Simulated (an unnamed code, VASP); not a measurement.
# C (Diamond) in two plane-wave programs, part 2 of 2

Wanted: the spread between two codes on one cell, functional and k mesh. The cell is taken from a series of runs on this material, whose earlier steps may have relaxed, scaled, displaced or heated it; both programs get it as it stands.

VASP 6.6.1 and the unnamed code.

So far: Set-up; the unnamed code: zone-centre phonons, PBE, pair 1; VASP: zone-centre phonons, PBE, pair 1; Comparison.

## Step 5: VASP: zone-centre phonons, PBE, pair 2

Level of this step: PBE; plane waves and PAW (C) (VASP).

Second derivatives magnify differences that forces hide, and they need a tight electronic threshold. The cell compared in this pair holds 11.51 Å³, against 11.17 Å³ for the pair before.

The input, INCAR:

```
SYSTEM = C
PREC = Accurate
ENCUT = 600
EDIFF = 1E-08
NELM = 120
ISMEAR = 0
SIGMA = 0.01
LREAL = .FALSE.
ALGO = Normal
GGA = PE
NBANDS = 10
LORBIT = 11
LWAVE = .FALSE.
LCHARG = .FALSE.
ISIF = 2
IBRION = 8
LASPH = .TRUE.
GGA_COMPAT = .FALSE.
EFERMI = MIDGAP
KPAR = 2
```

The input, POSCAR:

```
C
1.0
    0.0000000000      1.7922426336      1.7922426336
    1.7922426336      0.0000000000      1.7922426336
    1.7922426336      1.7922426336      0.0000000000
C
2
Direct
    0.5000000000      0.5000000000      0.5000000000
    0.7500000000      0.7500000000      0.7500000000
```

The input, KPOINTS:

```
Automatic mesh
0
Gamma
12 12 12
0 0 0
```

PAW data sets: C (PBE family, release 64).

The run is started by

```
> mpirun -np 2 vasp_std
```

Numbers of over 12 decimals in the logs are rounded to 6 here.

The program printed:

```text
[... set-up lines as in an earlier step ...]
 entering main loop
       N       E                     dE             d eps       ncg     rms          rms(c)
DAV:   1     0.283735828020E+01    0.28374E+01   -0.51995E+03  1496   0.850E+02
DAV:   2    -0.184234926501E+02   -0.21261E+02   -0.20615E+02  1950   0.138E+02
DAV:   3    -0.187975796517E+02   -0.37409E+00   -0.37270E+00  1682   0.148E+01
DAV:   4    -0.187984208865E+02   -0.84123E-03   -0.84120E-03  1572   0.767E-01
[...]
DAV:  11    -0.181892609666E+02   -0.22176E-07   -0.20726E-07  1842   0.445E-03    0.613E-04
DAV:  12    -0.181892609123E+02    0.54260E-07   -0.19163E-08  1544   0.149E-03    0.212E-04
DAV:  13    -0.181892609069E+02    0.54267E-08   -0.56671E-10   824   0.214E-04
   1 F= -.18189261E+02 E0= -.18189261E+02  d E =0.000000E+00
 Linear response reoptimize wavefunctions to high precision
DAV:   1    -0.181892609099E+02   -0.30736E-08   -0.35517E-11  1002   0.639E-05
DAV:   2    -0.181892609099E+02   -0.17053E-11   -0.11660E-12   756   0.121E-05
 Linear response DOF=           1
 Linear response progress:
  Degree of freedom:   1/  1
       N       E                     dE             d eps       ncg     rms          rms(c)
RMM:   1    -0.119491753442E+00   -0.11949E+00   -0.13330E-02 13420   0.205E+00
RMM:   2    -0.110794320325E+00    0.86974E-02   -0.33732E-03  8535   0.387E-01    0.173E-01
RMM:   3    -0.110914854694E+00   -0.12053E-03   -0.29092E-04  8426   0.979E-02    0.962E-02
RMM:   4    -0.111657905861E+00   -0.74305E-03   -0.29071E-04  8354   0.103E-01    0.136E-02
[...]
RMM:   8    -0.111581222796E+00    0.64884E-07   -0.14696E-08  9497   0.182E-04    0.150E-05
RMM:   9    -0.111581044202E+00    0.17859E-06    0.88414E-09  9700   0.123E-04    0.379E-06
RMM:  10    -0.111581053559E+00   -0.93571E-08    0.90769E-09  8699   0.107E-04    0.434E-07
 first order change of Fermi-energy  -0.50470E+01
 force on displaced ion       1 direction 1 : -36.167   0.000   0.000
 Linear response finished
```

Parts of OUTCAR (step 5):

```text
  Total       -0.3322332     -0.3322332     -0.3322332     -0.0000000      0.0000000     -0.0000000
  in kB      -46.2309876    -46.2309876    -46.2309876     -0.0000000      0.0000000     -0.0000000
  external PRESSURE =     -46.2309876 kB  Pullay stress =       0.0000000 kB

 POSITION                                       TOTAL-FORCE (eV/Angst)
 -----------------------------------------------------------------------------------
      1.79224      1.79224      1.79224         0.000000      0.000000      0.000000
      2.68836      2.68836      2.68836        -0.000000     -0.000000     -0.000000
 -----------------------------------------------------------------------------------
    total drift:                                0.000000     -0.000000      0.000000

[... 1 part as in an earlier step ...]

[... 1 further part left out ...]
```

## Step 6: unnamed code: zone-centre phonons, PBE, pair 2

The same cell, functional and mesh now go to the unnamed code, which takes its cutoff from its data sets.

The cell is taken from a series of runs on this material, whose earlier steps may have relaxed, scaled, displaced or heated it; both programs get it as it stands.

The input, input.yaml:

```yaml
crystal:
  lattice:
    - [0.0, 1.7922426336, 1.7922426336]
    - [1.7922426336, 0.0, 1.7922426336]
    - [1.7922426336, 1.7922426336, 0.0]
  atoms:
    - { symbol: C, position: [0.5, 0.5, 0.5] }
    - { symbol: C, position: [0.75, 0.75, 0.75] }
kpoints:
  mp_grid: { grid: [12, 12, 12] }
hamiltonian:
  xc: pbe
scf:
  occupations: { method: fixed }
output:
  eigenvalues: true
phonons:
  method: dfpt
  qmesh: [3, 3, 3]
  temperatures: { t_max: 1000, t_step: 50 }
  qpath:
    path:
      - [[0.0, 0.0, 0.0], [0.5, 0.0, 0.5], [0.625, 0.25, 0.625]]
      - [[0.375, 0.375, 0.75], [0.0, 0.0, 0.0], [0.5, 0.5, 0.5], [0.5, 0.25, 0.75], [0.5, 0.0, 0.5]]
    npoints: 10
```

The run is started by

```
> dft run input.yaml --threads 8 --pin off --max-ram 16384MiB --backend cpu --events-out ev --progress --plain --runs-dir out
```

The program printed:

```text
[...]
Crystal: 2 atoms, lattice volume = 11.514 Å³
Basis set: ecut = 420 eV, 229 PW (Γ), exchange–correlation on 40×40×40 points (8 copies of the dense FFT grid, shifted against one another)
Bands: 8, of which v1, the nominal top of the filled ones, is band 4 counted from 1 (3 counted from 0)
Symmetry: 48 space group operations
k-points: 72 of 1728
[...]
E sigma→0 (E₀):  -501.613954 eV
Fermi energy:    13.050133 eV
[...]
--- Band table (eV; the first three rows and the last of 72) ---
[...]
ASR residual: 1.194e-5 → 0.000e0 eV/Å²; symmetrization residual: 5.684e-14 eV/Å²
  ASR residual per site (eV/Å²): 1.19e-5 1.19e-5
  Γ frequencies (cm⁻¹): 0.00 0.00 0.00 1276.05 1276.05 1276.05
--- Phonons (arbitrary-q DFPT): 4 irreducible q on the 3×3×3 mesh ---
[...]
interpolated dispersion: 62 rows × 6 modes
[...]
[key lines of the parts left out:]
SCF converged after 7 iterations
Free energy (F): -501.613954 eV
```

The job ended after 3.7 s (8 threads of Arm Neoverse V2, shared host; peak memory 0.5 GiB).

## Step 7: Comparison

Compared:

| quantity | unnamed code | VASP | difference |
| --- | --- | --- | --- |
| optical mode 1 to 3 (cm⁻¹) | 1276.0 | 1279.7 | -0.29 % |

Modes are paired by rising frequency, not by their patterns, so a pair may set unlike modes beside each other; they are those without the splitting of longitudinal modes.

## Step 8: What came out

| Quantity | Value |
| --- | --- |
| r.m.s. difference of the optical zone-centre modes, each program's sorted by frequency (zone-centre phonons, PBE, pair 1) | 3.6 cm⁻¹ |
| r.m.s. difference of the optical zone-centre modes, each program's sorted by frequency (zone-centre phonons, PBE, pair 2) | 3.7 cm⁻¹ |

The r.m.s. difference of the optical zone-centre modes, each program's sorted by frequency is 3.6 cm⁻¹ (zone-centre phonons, PBE, pair 1). Such differences can come from data sets, numerical settings and the points named under the comparisons, not from the functional's error against experiment.

[Lines on the potential files, build, host, timing and source positions are cut from VASP's logs without a mark.]

[Logs are printed without paths, hosts, clocks, repeated set-up lines and the standing remarks that a program may print on its own settings, such as how far it seeks lower states.]

[Hosts, paths, dates, database ids (printed as entryN), source tags and the programs' standing remarks are cut or masked in the printed files.]

[VASP runs that did not converge can be left out without a line of their own.]
